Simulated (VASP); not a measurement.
# LiRh (P-6m2) in VASP: notebook, part 2 of 2

VASP 6.6.1. The steps go on from the part before.

## (4) Single point, PBEsol (13.69 Å³/atom)

This run uses another cell than the first one, of 13.69 Å³/atom.

Contents of INCAR:

```
  ALGO = Normal
  EDIFF = 1E-6
  ENCUT = 520
  GGA = PS
  ISIF = 2
  ISMEAR = 0
  LASPH = True
  LCHARG = False
  LREAL = False
  LWAVE = False
  NBANDS = 16
  NELM = 80
  PREC = Accurate
  SIGMA = 0.1
```

Contents of KPOINTS:

```
k-points
0
Gamma
  18 18 10
```

Contents of POSCAR:

```
LiRh
1.0
    2.6610208053      0.0000000000      0.0000000000
   -1.3305104027      2.3045116174      0.0000000000
    0.0000000000      0.0000000000      4.4644890490
Li Rh
1 1
Direct
    0.0000000000      0.0000000000      0.5000000000
    0.6666666667      0.3333333333      0.0000000000
```

Potentials or basis: VASP PAW PBE potentials, release 64 (Li_sv, Rh_pv).

On the command line:

```
cat potpaw_PBE.64/Li_sv/POTCAR potpaw_PBE.64/Rh_pv/POTCAR > POTCAR
mpirun -np 1 vasp_std > vasp.out
```

OUTCAR:

```text
EDIFF = 1E-6
   ENCUT = 520
   GGA = PS
   ISIF = 2
   ISMEAR = 0
   LASPH = True
   LREAL = False
   NELM = 80
   PREC = Accurate

 ion  position               nearest neighbor table
   1  0.000  0.000  0.500-   2 2.71   2 2.71   2 2.71   2 2.71   2 2.71   2 2.71
   2  0.667  0.333  0.000-   1 2.71   1 2.71   1 2.71   1 2.71   1 2.71   1 2.71

  LATTYP: Found a hexagonal cell.
 ALAT       =     2.6610208053
 C/A-ratio  =     1.6777354916

  Lattice vectors:

 A1 = (   2.6610208053,   0.0000000000,   0.0000000000)
 A2 = (  -1.3305104027,   2.3045116174,   0.0000000000)
 A3 = (   0.0000000000,   0.0000000000,   4.4644890490)

Analysis of symmetry for initial positions (statically):
=====================================================================
 Subroutine PRICEL returns:
 Original cell was already a primitive cell.

 Routine SETGRP: Setting up the symmetry group for a
 hexagonal supercell.

 Subroutine GETGRP returns: Found 12 space group operations
 (whereof 12 operations were pure point group operations)
 out of a pool of 24 trial point group operations.

The static configuration has the point symmetry D_3h.

[... 161 lines left out ...]
 E-fermi :   6.1712     XC(G=0): -11.2112

 val. band max:        6.1699999030   @ k =   0.1111   0.1111   0.0000
 cond. band min:       6.1769979018   @ k =   0.1667   0.0556   0.1000
 fundamental gap:      0.0069979988
 Fermi energy:         6.1712151135

 k-point     1 :       0.0000    0.0000    0.0000
  band No.  band energies     occupation
      1     -39.4729      2.00000
      2     -39.4729      2.00000
      3     -39.4642      2.00000
      4     -38.5192      2.00000
      5       0.2809      2.00000
      6       2.6285      2.00000
[... 433 lines left out ...]
      3     -39.3750      2.00000
      4     -38.4576      2.00000
      5       1.8242      2.00000
      6       2.8773      2.00000
[... 8 lines left out ...]
     15      18.6898      0.00000
     16      20.9296      0.00000

 [... further k-points ...]

------------------------ aborting loop because EDIFF is reached ----------------------------------------

  FORCE on cell =-STRESS in cart. coord.  units (eV):
  Direction    XX          YY          ZZ          XY          YZ          ZX
  --------------------------------------------------------------------------------------
  -------------------------------------------------------------------------------------
  Total       -1.0174413     -1.0174413     -1.0029568      0.0000000      0.0000000      0.0000000
  in kB      -59.5416714    -59.5416714    -58.6940207      0.0000000      0.0000000      0.0000000
  external PRESSURE =     -59.2591211 kB  Pullay stress =       0.0000000 kB

 VOLUME and BASIS-vectors are now :
 -----------------------------------------------------------------------------
  energy-cutoff  :      520.00
  volume of cell :       27.38
      direct lattice vectors                 reciprocal lattice vectors
     2.661020805  0.000000000  0.000000000     0.375795634  0.216965710  0.000000000
    -1.330510403  2.304511617  0.000000000     0.000000000  0.433931421  0.000000000
     0.000000000  0.000000000  4.464489049     0.000000000  0.000000000  0.223989798

 POSITION                                       TOTAL-FORCE (eV/Angst)
 -----------------------------------------------------------------------------------
      0.00000      0.00000      2.23224        -0.000000      0.000000      0.000000
      1.33051      0.76817      0.00000         0.000000     -0.000000      0.000000
 -----------------------------------------------------------------------------------
    total drift:                               -0.000000      0.000000      0.000000

  FREE ENERGIE OF THE ION-ELECTRON SYSTEM (eV)
  ---------------------------------------------------
  free  energy   TOTEN  =       -10.3517356700 eV

  energy  without entropy=      -10.3452485011  energy(sigma->0) =      -10.34849209
```

stdout:

```text
POSCAR found type information on POSCAR LiRh
 POSCAR found :  2 types and       2 ions
 scaLAPACK will be used
 -----------------------------------------------------------------------------
|                                                                             |
|                                                                             |
|     You enforced a specific xc type in the INCAR file but a different       |
|     I HOPE YOU KNOW WHAT YOU ARE DOING!                                     |
|                                                                             |
 -----------------------------------------------------------------------------

 LDA part: xc-table for (Slater+PW92), standard interpolation
 POSCAR, INCAR and KPOINTS ok, starting setup
 FFT: planning ... GRIDC
 FFT: planning ... GRID_SOFT
 FFT: planning ... GRID
 WAVECAR not read
 entering main loop
```

Wall time 89 s (1 thread of Intel Xeon 8259CL, shared host); peak memory 0.21 GiB.

What came out:

| Property | Result |
| --- | --- |
| Free energy | -10.3517 eV |
| Band gap on the k mesh | zero (bands 9 and 10 overlap by 1.74 eV) |

Caveat: the cutoff is under 1.25 times the usual one of these potentials, so pressure, stress and relaxed cells hold a basis-set (Pulay) error; the PAW data sets were made with another functional, which shifts forces and pressure a little.

## (5) Single point, PBEsol (14.21 Å³/atom)

This run uses another cell than the first one, of 14.21 Å³/atom.

Contents of INCAR:

```
ALGO = Fast ; EDIFF = 1E-6
ENCUT = 520 ; GGA = PS
ISIF = 2 ; ISMEAR = 0
LASPH = True ; LCHARG = False
LREAL = False ; LWAVE = False
NBANDS = 16 ; NELM = 60
PREC = Accurate ; SIGMA = 0.1
```

KPOINTS is that of step 4.

Contents of POSCAR:

```
LiRh
1.0
    2.6842117263      0.0000000000      0.0000000000
   -1.3421058632      2.3245955441      0.0000000000
    0.0000000000      0.0000000000      4.5532509149
Li Rh
1 1
Direct
    0.0000000000      0.0000000000      0.5000000000
    0.6666666667      0.3333333333      0.0000000000
```

Potentials or basis: VASP PAW PBE potentials, release 64 (Li_sv, Rh_pv).

On the command line:

```
cat potpaw_PBE.64/Li_sv/POTCAR potpaw_PBE.64/Rh_pv/POTCAR > POTCAR
mpirun -np 1 vasp_std > vasp.out
```

OUTCAR:

```text
EDIFF = 1E-6
   ENCUT = 520
   GGA = PS
   ISIF = 2
   ISMEAR = 0
   LASPH = True
   LREAL = False
   NELM = 60
   PREC = Accurate

 ion  position               nearest neighbor table
   1  0.000  0.000  0.500-   2 2.75   2 2.75   2 2.75   2 2.75   2 2.75   2 2.75
   2  0.667  0.333  0.000-   1 2.75   1 2.75   1 2.75   1 2.75   1 2.75   1 2.75

  LATTYP: Found a hexagonal cell.
 ALAT       =     2.6842117263
 C/A-ratio  =     1.6963084060

  Lattice vectors:

[... 644 lines left out ...]

------------------------ aborting loop because EDIFF is reached ----------------------------------------

  FORCE on cell =-STRESS in cart. coord.  units (eV):
  Direction    XX          YY          ZZ          XY          YZ          ZX
  --------------------------------------------------------------------------------------
  -------------------------------------------------------------------------------------
  Total       -1.5475574     -1.5475574     -1.5346615      0.0000000      0.0000000     -0.0000000
  in kB      -87.2713279    -87.2713279    -86.5440901      0.0000000      0.0000000     -0.0000000
  external PRESSURE =     -87.0289153 kB  Pullay stress =       0.0000000 kB

 VOLUME and BASIS-vectors are now :
 -----------------------------------------------------------------------------
  energy-cutoff  :      520.00
  volume of cell :       28.41
      direct lattice vectors                 reciprocal lattice vectors
     2.684211726  0.000000000  0.000000000     0.372548853  0.215091181  0.000000000
    -1.342105863  2.324595544  0.000000000     0.000000000  0.430182361  0.000000000
     0.000000000  0.000000000  4.553250915     0.000000000  0.000000000  0.219623302

 POSITION                                       TOTAL-FORCE (eV/Angst)
 -----------------------------------------------------------------------------------
      0.00000      0.00000      2.27663         0.000000      0.000000      0.000000
      1.34211      0.77487      0.00000        -0.000000     -0.000000      0.000000
 -----------------------------------------------------------------------------------
    total drift:                               -0.000001      0.000000      0.000000

  FREE ENERGIE OF THE ION-ELECTRON SYSTEM (eV)
  ---------------------------------------------------
  free  energy   TOTEN  =       -10.3047943569 eV

  energy  without entropy=      -10.2980025961  energy(sigma->0) =      -10.30139848
```

stdout:

```text
POSCAR found type information on POSCAR LiRh
 POSCAR found :  2 types and       2 ions
 scaLAPACK will be used
 -----------------------------------------------------------------------------
|                                                                             |
|                                                                             |
|     You enforced a specific xc type in the INCAR file but a different       |
|     I HOPE YOU KNOW WHAT YOU ARE DOING!                                     |
|                                                                             |
 -----------------------------------------------------------------------------

 LDA part: xc-table for (Slater+PW92), standard interpolation
 POSCAR, INCAR and KPOINTS ok, starting setup
 FFT: planning ... GRIDC
 FFT: planning ... GRID_SOFT
 FFT: planning ... GRID
 WAVECAR not read
 entering main loop
WARNING in EDDRMM: call to ZHEGV failed, returncode =   6  3      6
WARNING in EDDRMM: call to ZHEGV failed, returncode =   6  3      9
WARNING in EDDRMM: call to ZHEGV failed, returncode =   6  3     13
WARNING in EDDRMM: call to ZHEGV failed, returncode =   6  3      6
WARNING in EDDRMM: call to ZHEGV failed, returncode =   6  3      5
WARNING in EDDRMM: call to ZHEGV failed, returncode =   6  3     12
WARNING in EDDRMM: call to ZHEGV failed, returncode =   6  3     13
WARNING in EDDRMM: call to ZHEGV failed, returncode =   6  3     15
```

It took 3.6 min on 1 thread of Intel Xeon 8259CL, shared host; peak memory 0.21 GiB.

Results:

```yaml
Free_energy: -10.3048 eV
Band_gap_on_the_k_mesh: zero (bands 9 and 10 overlap by 1.65 eV)
```

Caveat: the cutoff is under 1.25 times the usual one of these potentials, so pressure, stress and relaxed cells hold a basis-set (Pulay) error; the PAW data sets were made with another functional, which shifts forces and pressure a little.

## (6) Relaxation of shape and atoms at fixed volume, PBEsol (11.36 Å³/atom)

This run uses another cell than the first one, of 11.36 Å³/atom.

Contents of INCAR:

```
SYSTEM = LiRh
PREC = Accurate ; ENCUT = 600
EDIFF = 1E-7 ; ISMEAR = 0
SIGMA = 0.1 ; LREAL = .FALSE.
LASPH = .TRUE. ; NELM = 100
ALGO = Normal ; ISIF = 4
LWAVE = .FALSE. ; LCHARG = .FALSE.
GGA = PS ; IBRION = 2
NSW = 50 ; EDIFFG = -0.01
```

Contents of KPOINTS:

```
Automatic mesh
0
G
  18 18 10
  0 0 0
```

Contents of POSCAR:

```
LiRh
1.0
    2.5431119614      0.0000000000      0.0000000000
   -1.2715559807      2.2023995633      0.0000000000
    0.0000000000      0.0000000000      4.0580196718
Li Rh
1 1
Direct
    0.0000000000      0.0000000000      0.5000000000
    0.6666666667      0.3333333333      0.0000000000
```

Potentials or basis: VASP PAW PBE potentials, release 64 (Li_sv, Rh_pv).

On the command line:

```
cat potpaw_PBE.64/Li_sv/POTCAR potpaw_PBE.64/Rh_pv/POTCAR > POTCAR
mpirun -np 1 vasp_std > vasp.out
```

Run time: 2.4 min. Hardware: 1 thread of Intel Xeon 8259CL, shared host; peak memory 0.21 GiB.

The run converged. Its results:

```yaml
Free_energy: -10.2128 eV
Energy_gained_by_relaxing: 0.9 meV/atom
Ionic_steps: 2
Pressure_after_relaxing: 18.8 GPa
Band_gap_on_the_k_mesh: zero (bands 9 and 10 overlap by 2.20 eV)
```

Stress tensor (GPa, compression positive):
```
18.78  0.00  0.00
 0.00 18.78  0.00
 0.00  0.00 18.93
```

Step by step:
```
step  energy change (eV)  largest force (eV/Å)  pressure (GPa)  volume (Å³)
   1              0.0000                0.0000           19.67        22.73
   2             -0.0017                0.0000           18.83        22.73
```

Final structure:
```
CELL_PARAMETERS angstrom
2.55284 0.00000 0.00000
-1.27642 2.21083 0.00000
0.00000 0.00000 4.02714
ATOMIC_POSITIONS crystal
Li 0.00000 0.00000 0.50000
Rh 0.66667 0.33333 0.00000
```

Levels at points of the mesh, in eV from the Fermi level:
| k point | band 7 | band 8 | band 9 | band 10 | band 11 | band 12 |
| --- | --- | --- | --- | --- | --- | --- |
| (0.00, 0.00, 0.00) | -2.45 | -2.45 | 0.38 | 0.38 | 1.06 | 9.47 |
| (0.50, 0.00, 0.00) | -2.43 | -0.48 | 1.67 | 1.91 | 5.76 | 8.95 |
| (0.00, 0.00, 0.50) | -2.44 | -2.44 | -1.93 | 0.32 | 0.32 | 13.64 |
| (0.50, 0.00, 0.50) | -0.71 | -0.62 | 1.87 | 1.91 | 2.60 | 9.67 |

Caveat: the cutoff is under 1.25 times the usual one of these potentials, so pressure, stress and relaxed cells hold a basis-set (Pulay) error; the PAW data sets were made with another functional, which shifts forces and pressure a little.

## (7) Relaxation of shape and atoms at fixed volume, PBEsol (11.75 Å³/atom)

This run uses another cell than the first one, of 11.75 Å³/atom.

Contents of INCAR:

```
PREC = Accurate
ENCUT = 600
EDIFF = 1E-7
ISMEAR = 0
SIGMA = 0.1
LREAL = False
LASPH = True
NELM = 100
ALGO = Normal
ISIF = 4
LWAVE = False
LCHARG = False
GGA = PS
IBRION = 2
NSW = 50
EDIFFG = -0.01
```

Contents of KPOINTS:

```
Automatic mesh
0
Gamma
  18 18 10
```

Contents of POSCAR:

```
LiRh
1.0
    2.5619747533      0.0000000000      0.0000000000
   -1.2809873766      2.2187352202      0.0000000000
    0.0000000000      0.0000000000      4.1347964798
Li Rh
1 1
Direct
    0.0000000000      0.0000000000      0.5000000000
    0.6666666667      0.3333333333      0.0000000000
```

Potentials or basis: VASP PAW PBE potentials, release 64 (Li_sv, Rh_pv).

On the command line:

```
cat potpaw_PBE.64/Li_sv/POTCAR potpaw_PBE.64/Rh_pv/POTCAR > POTCAR
mpirun -np 1 vasp_std > vasp.out
```

OUTCAR:

```text
PREC = Accurate
   ENCUT = 600
   EDIFF = 1E-7
   ISMEAR = 0
   LREAL = False
   LASPH = True
   NELM = 100
   ISIF = 4
   GGA = PS
   IBRION = 2
   NSW = 50
   EDIFFG = -0.01

 ion  position               nearest neighbor table
   1  0.000  0.000  0.500-   2 2.54   2 2.54   2 2.54   2 2.54   2 2.54   2 2.54
   2  0.667  0.333  0.000-   1 2.54   1 2.54   1 2.54   1 2.54   1 2.54   1 2.54

  LATTYP: Found a hexagonal cell.
 ALAT       =     2.5619747533
[... 623 lines left out ...]

  FORCE on cell =-STRESS in cart. coord.  units (eV):
  Direction    XX          YY          ZZ          XY          YZ          ZX
  --------------------------------------------------------------------------------------
  -------------------------------------------------------------------------------------
  Total        1.9002248      1.9002248      1.8979456      0.0000000      0.0000000      0.0000000
  in kB      129.5332040    129.5332040    129.3778334      0.0000000      0.0000000      0.0000000
  external PRESSURE =     129.4814138 kB  Pullay stress =       0.0000000 kB

 VOLUME and BASIS-vectors are now :
 -----------------------------------------------------------------------------
  energy-cutoff  :      600.00
  volume of cell :       23.50
      direct lattice vectors                 reciprocal lattice vectors
     2.570888080  0.000000000 -0.000000000     0.388970647  0.224572308 -0.000000000
    -1.285444040  2.226454388  0.000000000    -0.000000000  0.449144616  0.000000000
     0.000000000 -0.000000000  4.106175316     0.000000000  0.000000000  0.243535632

 POSITION                                       TOTAL-FORCE (eV/Angst)
 -----------------------------------------------------------------------------------
      2.57089      0.00000      2.05309         0.000000     -0.000000      0.000000
      1.28544      0.74215     -0.00000        -0.000000      0.000000     -0.000000
 -----------------------------------------------------------------------------------
    total drift:                               -0.000000      0.000000      0.000000

  FREE ENERGIE OF THE ION-ELECTRON SYSTEM (eV)
  ---------------------------------------------------
  free  energy   TOTEN  =       -10.2910070720 eV

  energy  without entropy=      -10.2855491990  energy(sigma->0) =      -10.28827814

 reached required accuracy - stopping structural energy minimisation
```

Run time: 2.8 min. Hardware: 1 thread of Intel Xeon 8259CL, shared host; peak memory 0.21 GiB.

Results:

```yaml
Free_energy: -10.2910 eV
Energy_gained_by_relaxing: 0.7 meV/atom
Ionic_steps: 2
Pressure_after_relaxing: 12.9 GPa
Band_gap_on_the_k_mesh: zero (bands 9 and 10 overlap by 2.14 eV)
```

Step by step:
| step | energy change (eV) | largest force (eV/Å) | pressure (GPa) | volume (Å³) |
| --- | --- | --- | --- | --- |
| 1 | 0.0000 | 0.0000 | 13.65 | 23.50 |
| 2 | -0.0015 | 0.0000 | 12.95 | 23.50 |

Final structure:
```
Li Rh
1.0
     2.57089    0.00000    0.00000
    -1.28544    2.22645    0.00000
     0.00000    0.00000    4.10618
Li Rh
1 1
Direct
  0.00000 0.00000 0.50000
  0.66667 0.33333 0.00000
```

Caveat: the cutoff is under 1.25 times the usual one of these potentials, so pressure, stress and relaxed cells hold a basis-set (Pulay) error; the PAW data sets were made with another functional, which shifts forces and pressure a little.

## (8) Overview

```csv
task,cell,cutoff (eV),gap on the mesh (eV),pressure (GPa)
single point,"a = 2.626, b = 2.626, c = 4.326 Å, angles 90.0, 90.0, 120.0°, 2 atoms",520,none,-
single point,"a = 2.643, b = 2.643, c = 4.396 Å, angles 90.0, 90.0, 120.0°, 2 atoms",520,none,-
single point,"a = 2.661, b = 2.661, c = 4.464 Å, angles 90.0, 90.0, 120.0°, 2 atoms",520,none,-
single point,"a = 2.684, b = 2.684, c = 4.553 Å, angles 90.0, 90.0, 120.0°, 2 atoms",520,none,-
relaxation of shape and atoms at fixed volume,"relaxed from a = 2.543, b = 2.543, c = 4.058 Å, angles 90.0, 90.0, 120.0°, 2 atoms",600,none,18.8
relaxation of shape and atoms at fixed volume,"relaxed from a = 2.562, b = 2.562, c = 4.135 Å, angles 90.0, 90.0, 120.0°, 2 atoms",600,none,12.9
```

Alike in all rows: level PBEsol; potentials or basis VASP PAW PBE potentials, release 64 (Li_sv, Rh_pv); no spin polarisation; k mesh 18 × 18 × 10; smearing gaussian 0.1 eV.

Caveats: the cutoff is under 1.25 times the usual one of these potentials, so pressure, stress and relaxed cells hold a basis-set (Pulay) error; the PAW data sets were made with another functional, which shifts forces and pressure a little.

Total energies depend on the potentials used, so only differences within one code and one set of settings carry meaning.
